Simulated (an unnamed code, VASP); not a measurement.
# SnPHO3 in two plane-wave programs, part 2 of 2

One calculation is typed for both programs; each brings its own data sets. How far apart do they land? The cell is taken from a series of runs on this material, whose earlier steps may have relaxed, scaled, displaced or heated it; both programs get it as it stands.

VASP 6.6.1 and the unnamed code.

So far: The starting structure; VASP: G0W0 gap, PBE.

**3. The unnamed code: G0W0 gap, PBE**

Level of this step: the unnamed code beside VASP: G0W0 on Kohn-Sham DFT, plane waves, PBE (unnamed code).

The unnamed code runs on its PAW soft_1 files.

The same cell, functional and mesh now go to the unnamed code, which takes its cutoff from its data sets.

The input, input.yaml:

```yaml
crystal:
  lattice:
    - [3.53785, -6.1734, 0.0]
    - [3.53785, 6.1734, 0.0]
    - [-2.4064519505, 0.0, 3.9960340443]
  atoms:
    - { symbol: Sn, position: [0.035710479, 0.7589849413, 0.9440124776] }
    - { symbol: Sn, position: [0.7589849413, 0.035710479, 0.4440124776] }
    - { symbol: H, position: [0.4120496718, 0.3005916102, 0.8945607786] }
    - { symbol: H, position: [0.3005916102, 0.4120496718, 0.3945607786] }
    - { symbol: P, position: [0.6385781184, 0.3652320527, 0.1084469588] }
    - { symbol: P, position: [0.3652320527, 0.6385781184, 0.6084469588] }
    - { symbol: O, position: [0.7622486478, 0.6067831838, 0.4200657007] }
    - { symbol: O, position: [0.6067831838, 0.7622486478, 0.9200657007] }
    - { symbol: O, position: [0.5658287099, 0.1425607293, 0.1731225721] }
    - { symbol: O, position: [0.1425607293, 0.5658287099, 0.6731225721] }
    - { symbol: O, position: [0.7928853685, 0.3992664872, 0.9166615122] }
    - { symbol: O, position: [0.3992664872, 0.7928853685, 0.4166615122] }
kpoints:
  mp_grid: { grid: [2, 2, 4] }
hamiltonian:
  xc: pbe
  pseudopotentials: { kind: paw, paw: { folder: soft_1 } }
scf:
  occupations: { method: fixed }
gw:
  n_empty_bands: 659
  ecut_chi: 140
  qp_bands: [v4, c4]
  qp_kpoints: band_edges
  screening: { model: contour_deformation }
```

Launch:

```console
> dft run input.yaml --threads 2 --pin off --max-ram 92160MiB --backend cuda --events-out ev --progress --plain --runs-dir out --devices 1 --max-vram 13GiB
```

Numbers of over 12 decimals in the logs are rounded to 6 here.

What it wrote:

```text
GPUs: using 1 of 1 available (devices: 1).
Engine: dft, x86_64-unknown-linux-gnu
Pseudopotentials: kind: paw
Pseudopotential: Sn, paw, valence charge 14, recommended cutoff 420 eV (normal), soft_1/Sn.paw
Pseudopotential: H, paw, valence charge 1, recommended cutoff 420 eV (normal), soft_1/H.paw
Pseudopotential: P, paw, valence charge 5, recommended cutoff 420 eV (normal), soft_1/P.paw
Pseudopotential: O, paw, valence charge 6, recommended cutoff 420 eV (normal), soft_1/O.paw
Functional definition: PBE
  parameter kappa = 0.804
  parameter beta = 0.066725
  exchange = pbe_x(kappa = kappa, mu = beta*pi^2/3)
  correlation = pbe_c(beta = beta)
device memory: the entry about to start is reckoned to put 2.1 GiB on a device that reports 52.3 GiB free (of which the cap on the GPU budget leaves the run 13.0 GiB)
GPU FFT provider: cuFFT
GPU libraries: cuBLAS 13.8.2, cuFFT 12.4.0, cuSOLVER 12.3.4
Crystal: 12 atoms, lattice volume = 174.551 Å³
Basis set: ecut = 420 eV, 3391 PW (Γ)
Bands: 50, of which v1, the nominal top of the filled ones, is band 38 counted from 1 (37 counted from 0)
Symmetry: 2 space group operations
Space group: Cc (ITA 9), of the structure as read, at distance tolerance 5.6e-5 Å
k-points: 9 of 16 (time reversal used)
Non-local potential: Sn, projectors of the file, l = 0: 2, l = 1: 2, l = 2: 2, l = 3: 1
Non-local potential: H, projectors of the file, l = 0: 2, l = 1: 1
Non-local potential: P, projectors of the file, l = 0: 2, l = 1: 2, l = 2: 1
Non-local potential: O, projectors of the file, l = 0: 2, l = 1: 2, l = 2: 1
PAW form: soft (Blöchl's): semilocal exchange-correlation on the pseudo side does not see the compensation charge
PAW one-centre angular grid: Sn, 590 points (default); XC on 64 Gauss nodes
PAW one-centre angular grid: H, 110 points (default); XC on 64 Gauss nodes
PAW one-centre angular grid: P, 110 points (default); XC on 64 Gauss nodes
PAW one-centre angular grid: O, 110 points (default); XC on 64 Gauss nodes
Initial density: superposition of atomic densities (chi_scale 0.1, normalization cell, long waves kept (reshape's long-wave potential 0.29 eV rms))
Initial wavefunctions: pseudopotential atomic-orbital guess
GPU buffer pool allocated for 73728 grid points (all kernels)
GPU transforms: local potential and band sums: pruned to the plane-wave sphere, on 48×48×32
Functional: x = pbe(κ = 0.804, μ = 0.219515), c = pbe(β = 0.066725)
SCF iter   1: F=—  HF=-17002.335248 eV  |F-HF|=—  |Δ(HF+E_count)|=         —  Δρ=7.82e-2  dr2=9.51e0  ethr=3.10e-3  ⟨swp⟩=5.0  Hψ=1763  notcnv=0  defer=79
preconditioner: auto → Resta (q_TF=auto, 2.375 Å⁻¹)  ε∞=2.9  [insulator: Δε(μ)=3.867 eV  Ē_g=17.954 eV  n_scr=42 (ndim 8)  ℏωp=24.5 eV  f_vac=0.041  ε∞_Penn≈2.9]
SCF iter   2: F=—  HF=-16999.938277 eV  |F-HF|=—  |Δ(HF+E_count)|=    2.40e0  Δρ=3.61e-2  dr2=1.68e0  ethr=3.10e-3  ⟨swp⟩=3.0  Hψ=944  notcnv=0  defer=84
SCF iter   3: F=—  HF=-16999.598025 eV  |F-HF|=—  |Δ(HF+E_count)|=   3.40e-1  Δρ=1.45e-2  dr2=3.38e-1  ethr=2.21e-3  ⟨swp⟩=3.7  Hψ=771  notcnv=0  defer=90
SCF iter   4: F=—  HF=-16999.543917 eV  |F-HF|=—  |Δ(HF+E_count)|=   5.41e-2  Δρ=3.56e-3  dr2=1.78e-2  ethr=4.45e-4  ⟨swp⟩=2.2  Hψ=725  notcnv=0  defer=90
SCF iter   5: F=—  HF=-16999.550789 eV  |F-HF|=—  |Δ(HF+E_count)|=   6.87e-3  Δρ=1.08e-3  dr2=1.96e-3  ethr=2.35e-5  ⟨swp⟩=3.1  Hψ=677  notcnv=0  defer=90
SCF iter   6: F=—  HF=-16999.552462 eV  |F-HF|=—  |Δ(HF+E_count)|=   1.67e-3  Δρ=9.23e-4  dr2=1.29e-3  ethr=2.58e-6  ⟨swp⟩=3.0  Hψ=706  notcnv=0  defer=90
SCF iter   7: F=—  HF=-16999.552469 eV  |F-HF|=—  |Δ(HF+E_count)|=   7.10e-6  Δρ=1.68e-4  dr2=4.31e-5  ethr=1.69e-6  ⟨swp⟩=2.0  Hψ=604  notcnv=0  defer=90
SCF iter   8: F=—  HF=-16999.552546 eV  |F-HF|=—  |Δ(HF+E_count)|=   7.67e-5  Δρ=3.51e-5  dr2=2.43e-6  ethr=5.67e-8  ⟨swp⟩=3.0  Hψ=696  notcnv=0  defer=81
SCF iter   9: F=—  HF=-16999.552552 eV  |F-HF|=—  |Δ(HF+E_count)|=   6.32e-6  Δρ=1.05e-5  dr2=1.92e-7  ethr=3.20e-9  ⟨swp⟩=3.0  Hψ=768  notcnv=0  defer=85
SCF iter  10: F=—  HF=-16999.552553 eV  |F-HF|=—  |Δ(HF+E_count)|=   2.62e-7  Δρ=9.53e-6  dr2=1.26e-7  ethr=1.32e-10  ⟨swp⟩=15.6  Hψ=2420  notcnv=0
SCF iter  11: F=-16999.552553 eV  HF=-16999.552553 eV  |F-HF|=7.17e-10  |Δ(HF+E_count)|=   1.34e-8  Δρ=2.37e-6  dr2=8.74e-9  ethr=1.32e-10  ⟨swp⟩=3.0  Hψ=936  notcnv=0
SCF 1 converged in 11 iterations: F = -16999.552553 eV  dr2 = 8.74e-9
  greatest PAW one-centre occupation: 0.993 electrons in one spin orbital (limit 2), on the Sn atom at site 0 (counted from 0), in its partial waves of l = 2
device memory: the entry about to start is reckoned to put 2.6 GiB on a device that reports 52.3 GiB free (of which the cap on the GPU budget leaves the run 13.0 GiB)
NSCF: frozen V_eff on 9 k-points
[...]
E_vpaw       = -921.879776  (= ΣTr[D̂ρ^β])
  E_aug_tail   = 0.003091  (compensation charges beyond the density's cutoff)
  E_ewald      = -4040.644668
  E_smearing   = -0.000000  (= −TS)
  E_closure    = -0.000000  (closes the sum)
  Σ components = -16999.552553   (vs F -16999.552553, Δ=0.00e0)
--- Band table (eV; the first three rows and the last of 9) ---
  k-point 0: bands = [... 34 lower, 2.8578, 2.9425, 3.7758, 4.6061, 8.3630, 9.6274, 9.6920, 9.9047, ... 8 higher]
  k-point 1: bands = [... 34 lower, 2.8239, 3.1922, 3.5989, 4.3197, 8.3657, 9.0217, 9.6746, 10.2825, ... 8 higher]
  k-point 2: bands = [... 34 lower, 3.2204, 3.2204, 3.7791, 3.7791, 8.1855, 8.1855, 10.1171, 10.1171, ... 8 higher]
  k-point 8: bands = [... 34 lower, 3.2243, 3.2243, 3.8286, 3.8286, 8.2461, 8.2461, 9.6048, 9.6048, ... 8 higher]
--- G₀W₀: contour deformation, 6 samples at zero and on the imaginary axis and 1 off it, 16 q-points, 659 empty bands' worth ---
  eigenvalues of the whole cell's RPA ε∞ on this k-mesh (on a slab, of 1 + 4πα/V) = 3.2907, 3.4155, 3.4550; static W/v taken at q = 0 is 0.294529
  bands read: the sum over 697 bands ends inside a degenerate multiplet in 2 slots, whose members it reads at an even weight; the widest, k=2: bands 697 to 698 (counted from 1) at 1/2 each
  gw.qp_kpoints: band_edges: 8 of 9 stored k-points solved, in 1 pass; an edge of the gap read off the rows below is read off those points alone
    valence top: of the k-points left out ik 7 came nearest to being solved in a further pass, in band 38 (counted from 1, as in the quasiparticle table): it holds the edge there only if its correction is more favourable than any solved in that band by at least 0.742 eV; those differ by 0.151 eV
    conduction bottom: of the k-points left out ik 7 came nearest to being solved in a further pass, in band 39 (counted from 1, as in the quasiparticle table): it holds the edge there only if its correction is more favourable than any solved in that band by at least 0.501 eV; those differ by 0.148 eV
    ik  band        ε_KS         Σx   Σc(E_QP)       V_xc       Z   E_QP_lin       E_QP  E_QP is
     0    35      2.8578   -24.5397     4.1427   -19.2113  0.7582     1.6487     1.6721  root
     0    36      2.9425   -25.5399     4.5983   -19.8177  0.7491     1.7963     1.8186  root
     0    37      3.7758   -21.9281     2.8566   -17.8921  0.7767     2.5770     2.5965  root
     0    38      4.6061   -20.4821     1.8700   -17.5433  0.7892     3.5244     3.5372  root
     0    39      8.3630    -7.6967    -3.6129   -11.9803  0.8205     9.0384     9.0336  root
     0    40      9.6274    -9.3935    -3.7537   -13.9836  0.8048    10.4726    10.4638  root
     0    41      9.6920    -7.0102    -3.9380   -11.6628  0.8139    10.4132    10.4066  root
     0    42      9.9047    -8.6497    -3.8676   -13.3412  0.8047    10.7377    10.7286  root
     1    35      2.8239   -24.8174     4.2999   -19.3414  0.7541     1.6235     1.6478  root
     1    36      3.1922   -25.0003     4.2833   -19.6109  0.7543     2.0654     2.0861  root
     1    37      3.5989   -21.7236     2.8823   -17.6625  0.7754     2.4002     2.4202  root
     1    38      4.3197   -20.5681     2.0611   -17.4063  0.7866     3.2044     3.2190  root
     1    39      8.3657    -8.0581    -3.6264   -12.3609  0.8180     9.0470     9.0420  root
     1    40      9.0217    -7.6350    -3.5683   -11.8525  0.8116     9.6759     9.6709  root
     1    41      9.6746    -8.5142    -3.8563   -13.1909  0.8092    10.5035    10.4950  root
     1    42     10.2825    -8.8436    -3.8767   -13.6029  0.8072    11.1752    11.1650  root
     2    35      3.2204   -25.0157     4.1827   -19.7313  0.7553     2.0984     2.1187  root
     2    36      3.2204   -25.0157     4.1827   -19.7313  0.7553     2.0984     2.1187  root
     2    37      3.7791   -21.1236     2.5352   -17.4432  0.7796     2.6160     2.6339  root
     2    38      3.7791   -21.1236     2.5352   -17.4432  0.7796     2.6160     2.6339  root
     2    39      8.1855    -7.7040    -3.4164   -11.7155  0.8184     8.7844     8.7807  root
     2    40      8.1855    -7.7040    -3.4164   -11.7155  0.8184     8.7844     8.7807  root
     2    41     10.1171    -8.5736    -3.8856   -13.3067  0.8078    10.9739    10.9646  root
     2    42     10.1171    -8.5736    -3.8856   -13.3067  0.8078    10.9739    10.9646  root
[...]
8    35      3.2243   -24.9871     4.2426   -19.6152  0.7555     2.0736     2.0949  root
     8    36      3.2243   -24.9871     4.2426   -19.6152  0.7555     2.0736     2.0949  root
     8    37      3.8286   -20.9215     2.3761   -17.4062  0.7814     2.6723     2.6896  root
     8    38      3.8286   -20.9215     2.3761   -17.4062  0.7814     2.6723     2.6896  root
     8    39      8.2461    -7.5704    -3.4068   -11.5700  0.8196     8.8426     8.8389  root
     8    40      8.2461    -7.5704    -3.4068   -11.5700  0.8196     8.8426     8.8389  root
     8    41      9.6048    -8.3369    -3.8261   -12.9682  0.8105    10.4183    10.4101  root
     8    42      9.6048    -8.3369    -3.8261   -12.9682  0.8105    10.4183    10.4101  root
```

Elapsed: 30 s, on 1 × NVIDIA H100 80GB HBM3 (shared by up to 6 runs) with 2 threads of AMD EPYC 7R13 (Zen 3), shared host; peak memory 2 GiB.

**4. Side by side**

Known differences besides the potentials themselves: fixed occupations in the unnamed code, narrow Gaussian smearing in VASP; the cutoff is 420 eV in the unnamed code and 440 eV in VASP; VASP leaves aspherical gradient terms in its spheres out (LASPH is not set), the unnamed code keeps them; the unnamed code integrates over frequency by contour deformation, VASP on a grid of NOMEGA points; the unnamed code's G0W0 levels solve the quasiparticle equation, VASP's are linearised. Total energies have different zeros and are not compared.

The two programs side by side:

```csv
quantity,unnamed code,VASP,difference
G0W0 gap on the mesh (eV),5.24,5.25,-0.01
Kohn-Sham gap under it (eV),3.58,3.58,0.00
```

**5. Summary of results**

```yaml
difference_in_g0w0_gap_on_the_mesh_g0w0_gap_pbe: -0.0051 eV
```

In words: The difference in G0W0 gap on the mesh is -0.0051 eV (G0W0 gap, PBE). Such differences can come from data sets, numerical settings and the points named under the comparisons, not from the functional's error against experiment.

[Lines on the potential files, build, host, timing and source positions are cut from VASP's logs without a mark.]

[Logs are printed without paths, hosts, clocks, repeated set-up lines and the standing remarks that a program may print on its own settings, such as how far it seeks lower states.]

[Hosts, paths, dates, database ids (printed as entryN), source tags and the programs' standing remarks are cut or masked in the printed files.]

[VASP runs that did not converge can be left out without a line of their own.]
